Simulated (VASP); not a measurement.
## SrFe2As2: how cutoff and mesh change the moments

How far do the magnetic moments of SrFe2As2 depend on cutoff and mesh? The starting structure is a measured crystal structure from the Crystallography Open Database. The reference starts from antiferromagnetic moments, in one pattern that fits into this cell.

Main program and level: VASP 6.6.1; Kohn-Sham DFT with plane waves and PAW; PBEsol.

### 1. The structure

It takes space group Fmmm (No. 69, orthorhombic). Conventional cell: a = 5.518 Å, b = 5.578 Å, c = 12.296 Å, α = 90.00°, β = 90.00°, γ = 90.00°. Sr has 8 As at 3.24 to 3.27 Å nearest. Nearest to As lie 4 Fe at 2.39 Å and 4 Sr at 3.24 to 3.27 Å. Nearest to Fe lie 4 As at 2.39 Å. Farther neighbours are not listed.

### 2. Reference run

The input, INCAR:

```
SYSTEM = SrFe2As2
PREC = Accurate
ENCUT = 400
EDIFF = 1E-07
NELM = 200
ISMEAR = 1
SIGMA = 0.15
LREAL = .FALSE.
ALGO = Normal
GGA = PS
NBANDS = 26
ISPIN = 2
MAGMOM = 0 0 0 3.6 -3.6
LASPH = .TRUE.
LMAXMIX = 4
LORBIT = 11
LWAVE = .FALSE.
LCHARG = .FALSE.
KPAR = 8
```

The input, POSCAR:

```
SrFe2As2
1.0
    0.0000000000      2.7891500000      6.1482500000
    2.7587500000      0.0000000000      6.1482500000
    2.7587500000      2.7891500000      0.0000000000
Sr As Fe
1 2 2
Direct
    0.0000000000      0.0000000000      0.0000000000
    0.6388000000      0.6388000000      0.3612000000
    0.3612000000      0.3612000000      0.6388000000
    0.2500000000      0.2500000000      0.2500000000
    0.7500000000      0.7500000000      0.7500000000
```

The input, KPOINTS:

```
Automatic mesh
0
Gamma
8 8 8
0 0 0
```

Potentials, in the order of the species: Sr_sv, As and Fe (PBE family, release 64).

On the command line:

```console
$ mpirun -np 8 vasp_std
```

The log of the run:

```text
[banner, memory and clock lines left out]
running    8 mpi-ranks, on    1 nodes
 distrk:  each k-point on    1 cores,    8 groups
 distr:  one band on    1 cores,    1 groups

 POSCAR found type information on POSCAR SrAsFe
 POSCAR found :  3 types and       5 ions
|                                                                             |
|           W    W    AA    RRRRR   N    N  II  N    N   GGGG   !!!           |
|           W    W   A  A   R    R  NN   N  II  NN   N  G    G  !!!           |
|           W    W  A    A  R    R  N N  N  II  N N  N  G       !!!           |
|           W WW W  AAAAAA  RRRRR   N  N N  II  N  N N  G  GGG   !            |
|           WW  WW  A    A  R   R   N   NN  II  N   NN  G    G                |
|           W    W  A    A  R    R  N    N  II  N    N   GGGG   !!!           |
|                                                                             |
|     For optimal performance we recommend to set                             |
|       NCORE = 2 up to number-of-cores-per-socket                            |
|     NCORE specifies how many cores store one orbital (NPAR=cpu/NCORE).      |
|     This setting can greatly improve the performance of VASP for DFT.       |
|     The default, NCORE=1 might be grossly inefficient on modern             |
|     multi-core architectures or massively parallel machines. Do your        |
|     Unfortunately you need to use the default for GW and RPA                |
|     calculations (for HF NCORE is supported but not extensively tested      |
|     yet).                                                                   |
|                                                                             |

|                                                                             |
|               ----> ADVICE to this user running VASP <----                  |
|                                                                             |
|     You enforced a specific xc type in the INCAR file but a different       |
|     [... a line on the potential file left out ...]
|     I HOPE YOU KNOW WHAT YOU ARE DOING!                                     |
|                                                                             |

 LDA part: xc-table for (Slater+PW92), standard interpolation
 POSCAR, INCAR and KPOINTS ok, starting setup
 FFT: planning ... GRIDC
 FFT: planning ... GRID_SOFT
 FFT: planning ... GRID
 WAVECAR not read
 entering main loop
       N       E                     dE             d eps       ncg     rms          rms(c)
DAV:   1     0.241418291689E+03    0.24142E+03   -0.13124E+04  9880   0.113E+03
DAV:   2    -0.149513200471E+02   -0.25637E+03   -0.24614E+03  9886   0.302E+02
DAV:   3    -0.353019846349E+02   -0.20351E+02   -0.19735E+02 12986   0.922E+01
DAV:   4    -0.363411228218E+02   -0.10391E+01   -0.10295E+01 16438   0.201E+01
DAV:   5    -0.363784721985E+02   -0.37349E-01   -0.37301E-01 14768   0.299E+00    0.286E+01
DAV:   6    -0.486573450066E+02   -0.12279E+02   -0.11244E+02 13898   0.126E+02    0.468E+01
DAV:   7    -0.323526212790E+02    0.16305E+02   -0.56893E+01 12762   0.102E+02    0.696E+00
DAV:   8    -0.327536139164E+02   -0.40099E+00   -0.56764E+00 12992   0.120E+01    0.661E+00
DAV:   9    -0.325827680308E+02    0.17085E+00   -0.80374E-01 16812   0.851E+00    0.319E+00
DAV:  10    -0.325856268164E+02   -0.28588E-02   -0.54941E-02 12500   0.132E+00    0.199E+00
DAV:  11    -0.325881436653E+02   -0.25168E-02   -0.15643E-02 15484   0.133E+00    0.102E+00
DAV:  12    -0.325847857008E+02    0.33580E-02   -0.79954E-03 16142   0.108E+00    0.273E-01
DAV:  13    -0.325850512704E+02   -0.26557E-03   -0.20186E-03 15112   0.384E-01    0.237E-01
DAV:  14    -0.325851709803E+02   -0.11971E-03   -0.38787E-04 16592   0.219E-01    0.161E-01
DAV:  15    -0.325852959576E+02   -0.12498E-03   -0.33661E-04 15720   0.219E-01    0.117E-01
DAV:  16    -0.325853337939E+02   -0.37836E-04   -0.23046E-04 15506   0.201E-01    0.475E-02
DAV:  17    -0.325853386524E+02   -0.48585E-05   -0.98355E-05 16334   0.119E-01    0.715E-03
DAV:  18    -0.325853390303E+02   -0.37794E-06   -0.84866E-06 12064   0.181E-02    0.638E-03
DAV:  19    -0.325853389467E+02    0.83607E-07   -0.44068E-07 10026   0.627E-03
   1 F= -.32585339E+02 E0= -.32587127E+02  d E =0.536280E-02  mag=     0.0000
```

It took 51 s on 8 MPI ranks of Intel Xeon 6975P-C (Granite Rapids), shared host; peak memory 3.9 GiB; 6.7 min of CPU time.

The logs omit lines about the potential files and the build; timing stands in the text.

From OUTCAR (step 2):

```text
ion  position               nearest neighbor table
   1  0.000  0.000  0.000-   2 3.24   2 3.24   3 3.24   3 3.24   3 3.27   2 3.27   2 3.27   3 3.27
                             4 3.65   5 3.65   5 3.65   4 3.65   5 3.65   4 3.65   5 3.65   4 3.65
   2  0.639  0.639  0.361-   4 2.39   4 2.39   5 2.39   5 2.39   1 3.24   1 3.24   1 3.27   1 3.27

  LATTYP: Found a face centered orthorhombic cell.
 ALAT       =     5.5175000000
 B/A-ratio  =     1.0110194835
 C/A-ratio  =     2.2286361577

 Subroutine GETGRP returns: Found  8 space group operations
 (whereof  8 operations were pure point group operations)

The static configuration has the point symmetry D_2h.

 Found     95 irreducible k-points:

   k-points           NKPTS =     95   k-points in BZ     NKDIM =     95   number of bands    NBANDS=     26

   dimension x,y,z NGX =    48 NGY =   48 NGZ =   28
   dimension x,y,z NGXF=    96 NGYF=   96 NGZF=   56

   ENCUT  =  400.0 eV  29.40 Ry    5.42 a.u.  11.01 10.99  6.40*2*pi/ulx,y,z

   NELECT =      36.0000    total number of electrons

 k-points in reciprocal lattice and weights: Automatic mesh
   0.00000000  0.00000000  0.00000000       0.002
   0.12500000  0.00000000  0.00000000       0.016
   0.25000000  0.00000000  0.00000000       0.016
   0.37500000 -0.00000000  0.00000000       0.016
   0.50000000  0.00000000  0.00000000       0.008
   0.12500000  0.12500000  0.00000000       0.004
   0.25000000  0.12500000  0.00000000       0.016
   0.37500000  0.12500000  0.00000000       0.016
   0.50000000  0.12500000  0.00000000       0.016
[...]
-0.12500000  0.37500000  0.50000000       0.004
   0.00000000  0.50000000  0.50000000       0.002

 average (electrostatic) potential at core
       1 -36.3455       2 -49.2800       3 -49.2800       4 -43.9446       5 -43.9446

 E-fermi :   4.9620

 spin component 1
 k-point     1 :       0.0000    0.0000    0.0000
  band No.  band energies     occupation
    ...
     14       3.3390      1.00000
     15       4.6087      1.00216
     16       4.7892      1.03457
     17       4.7929      1.03379
     18       4.8106      1.02612
     19       5.6334     -0.00000
     20       5.6491     -0.00000
     21       7.2172     -0.00000
     22       7.2399     -0.00000
     23       7.3211     -0.00000
    ...

 k-point     2 :       0.1250    0.0000    0.0000
  band No.  band energies     occupation
    ...
     14       3.3715      1.00000
     15       4.3928      1.00000
     16       4.6338      1.00416
     17       4.6974      1.01583
     18       4.8451      0.98471
     19       5.5682     -0.00000
     20       5.7026     -0.00000
     21       6.8812     -0.00000
     22       7.0030     -0.00000
     23       7.5154     -0.00000
    ...

 k-point     3 :       0.2500    0.0000    0.0000
  band No.  band energies     occupation
    ...
     14       3.3691      1.00000
     15       3.9839      1.00000
     16       4.4363      1.00000
     17       4.4553      1.00001
     18       4.8458      0.98333
     19       5.3256     -0.00162
     20       5.9014     -0.00000
     21       6.6449     -0.00000
     22       7.0207     -0.00000
     23       7.5321     -0.00000
    ...

 k-point     4 :       0.3750   -0.0000    0.0000
  band No.  band energies     occupation
    ...
     14       3.2894      1.00000
     15       3.6752      1.00000
     16       4.0940      1.00000
     17       4.2739      1.00000
     18       4.7630      1.03407
     19       5.3195     -0.00192
     20       5.9600     -0.00000
     21       6.5167     -0.00000
     22       6.7152     -0.00000
     23       7.9139     -0.00000
    ...

 k-point     5 :       0.5000    0.0000    0.0000
  band No.  band energies     occupation
    ...
     14       3.4705      1.00000
     15       3.4818      1.00000
     16       3.8280      1.00000
     17       4.2281      1.00000
     18       4.7006      1.01672
     19       5.4934     -0.00000
     20       5.8966     -0.00000
     21       6.1040     -0.00000
     22       6.9782     -0.00000
     23       7.7791     -0.00000
    ...

 k-point     6 :       0.1250    0.1250    0.0000
  band No.  band energies     occupation
    ...
     14       3.3467      1.00000
     15       4.5247      1.00015
     16       4.8054      1.02912
     17       4.8085      1.02743
     18       4.8104      1.02625
     19       5.6335     -0.00000
     20       5.7740     -0.00000
     21       6.9485     -0.00000
     22       7.2317     -0.00000
     23       7.2439     -0.00000
    ...

  Total       -2.5818110     -3.2414092     -3.9418864     -0.0000000      0.0000000      0.0000000
  in kB      -43.7189066    -54.8881649    -66.7496442     -0.0000000      0.0000000      0.0000000
  external PRESSURE =     -55.1189052 kB  Pullay stress =       0.0000000 kB

  energy-cutoff  :      400.00
  volume of cell :       94.62
      direct lattice vectors                 reciprocal lattice vectors
     0.000000000  2.789150000  6.148250000    -0.181241504  0.179266085  0.081323954
     2.758750000  0.000000000  6.148250000     0.181241504 -0.179266085  0.081323954
     2.758750000  2.789150000  0.000000000     0.181241504  0.179266085 -0.081323954

 POSITION                                       TOTAL-FORCE (eV/Angst)
 -----------------------------------------------------------------------------------
      0.00000      0.00000      0.00000         0.000000      0.000000      0.000000
      2.75875      2.78915      7.85500         0.000000      0.000000      1.057273
      2.75875      2.78915      4.44150         0.000000      0.000000     -1.057273
      1.37938      1.39457      3.07412         0.000000     -0.000000      0.000000
      4.13813      4.18372      9.22237        -0.000000      0.000000     -0.000000
 -----------------------------------------------------------------------------------
    total drift:                                0.000000     -0.000000      0.000000

  FREE ENERGIE OF THE ION-ELECTRON SYSTEM (eV)
  ---------------------------------------------------
  free  energy   TOTEN  =       -32.5853389467 eV

  energy  without entropy=      -32.5907017471  energy(sigma->0) =      -32.58712655

 total charge
# of ion       s       p       d       tot
------------------------------------------
    1        2.007   5.734   0.233   7.974
    2        1.210   1.581   0.063   2.854
    3        1.210   1.581   0.063   2.854
    4        0.389   0.460   6.365   7.214
    5        0.389   0.460   6.365   7.214
--------------------------------------------------
tot          5.205   9.815  13.089  28.110

 magnetization (x)
# of ion       s       p       d       tot
------------------------------------------
    1        0.000   0.000   0.000   0.000
    2        0.000   0.000   0.000   0.000
    3        0.000   0.000   0.000   0.000
    4        0.021   0.035   1.674   1.730
    5       -0.021  -0.035  -1.674  -1.730
--------------------------------------------------
tot          0.000   0.000   0.000   0.000

[... 1 further part left out ...]
```

The PAW data sets were made with PBE, which is usual practice but a small mismatch for other functionals. At this level the cell is under a tension of 5.5 GPa, so at these settings it is away from equilibrium.

Reference: the moments inside the Fe spheres have a mean size of 1.73 μB, and the cell carries 0.00 μB, with no gap.

### 3. Run with a 5×5×5 mesh

Against step 2 the input has a 5×5×5 mesh.

INCAR is that of step 2.

POSCAR is that of step 2.

The input, KPOINTS:

```
Automatic mesh
0
Gamma
5 5 5
0 0 0
```

On the command line:

```console
$ mpirun -np 8 vasp_std
```

The log of the run:

```text
[banner, memory and clock lines left out]
running    8 mpi-ranks, on    1 nodes
[...]
[... a notice as in an earlier step ...]

 [... a notice as in an earlier step ...]

 LDA part: xc-table for (Slater+PW92), standard interpolation
 POSCAR, INCAR and KPOINTS ok, starting setup
[...]
entering main loop
       N       E                     dE             d eps       ncg     rms          rms(c)
DAV:   1     0.243853021470E+03    0.24385E+03   -0.13100E+04  2808   0.114E+03
DAV:   2    -0.145697007785E+02   -0.25842E+03   -0.24802E+03  2822   0.301E+02
DAV:   3    -0.352859188336E+02   -0.20716E+02   -0.20092E+02  3656   0.924E+01
DAV:   4    -0.363262863809E+02   -0.10404E+01   -0.10323E+01  4616   0.204E+01
[...]
DAV:  17    -0.325879903584E+02   -0.36599E-05   -0.99276E-05  4656   0.115E-01    0.723E-03
DAV:  18    -0.325879906492E+02   -0.29076E-06   -0.81838E-06  3478   0.175E-02    0.615E-03
DAV:  19    -0.325879906148E+02    0.34346E-07   -0.48679E-07  2648   0.677E-03
   1 F= -.32587991E+02 E0= -.32590250E+02  d E =0.677824E-02  mag=    -0.0000
```

The job ended after 24 s (8 MPI ranks; peak memory 2.6 GiB; 3.1 min of CPU time).

Parts of OUTCAR (step 3):

```text
  Total       -2.5589713     -3.2175583     -3.8323439      0.0000000      0.0000000      0.0000000
  in kB      -43.3321524    -54.4842880    -64.8947147      0.0000000      0.0000000      0.0000000
  external PRESSURE =     -54.2370517 kB  Pullay stress =       0.0000000 kB

 POSITION                                       TOTAL-FORCE (eV/Angst)
 -----------------------------------------------------------------------------------
      0.00000      0.00000      0.00000         0.000000     -0.000000     -0.000000
      2.75875      2.78915      7.85500         0.000000     -0.000000      1.024825
      2.75875      2.78915      4.44150         0.000000     -0.000000     -1.024825
      1.37938      1.39457      3.07412         0.000000     -0.000000      0.000000
      4.13813      4.18372      9.22237        -0.000000      0.000000     -0.000000
 -----------------------------------------------------------------------------------
    total drift:                                0.000000     -0.000000      0.000000

  FREE ENERGIE OF THE ION-ELECTRON SYSTEM (eV)
  ---------------------------------------------------
  free  energy   TOTEN  =       -32.5879906148 eV

  energy  without entropy=      -32.5947688569  energy(sigma->0) =      -32.59025003

 magnetization (x)
# of ion       s       p       d       tot
------------------------------------------
    1        0.000   0.000   0.000   0.000
    2        0.000   0.000   0.000   0.000
    3        0.000   0.000   0.000   0.000
    4        0.022   0.035   1.700   1.757
    5       -0.022  -0.035  -1.700  -1.757
--------------------------------------------------
tot          0.000   0.000   0.000   0.000

[... 1 part as in an earlier step ...]

[... 2 further parts left out ...]
[key lines of the parts left out:]
E-fermi :   4.9588
```

A 5×5×5 mesh: the moments inside the Fe spheres have a mean size of 1.76 μB, and the cell carries 0.00 μB, with no gap.

[end of part 1 of 2]

[Lines on the potential files, build, host, timing and source positions are cut from VASP's logs without a mark.]

[Logs are printed without paths, hosts, clocks, repeated set-up lines and the standing remarks that a program may print on its own settings, such as how far it seeks lower states.]

[Hosts, paths, dates, database ids (printed as entryN), source tags and the programs' standing remarks are cut or masked in the printed files.]
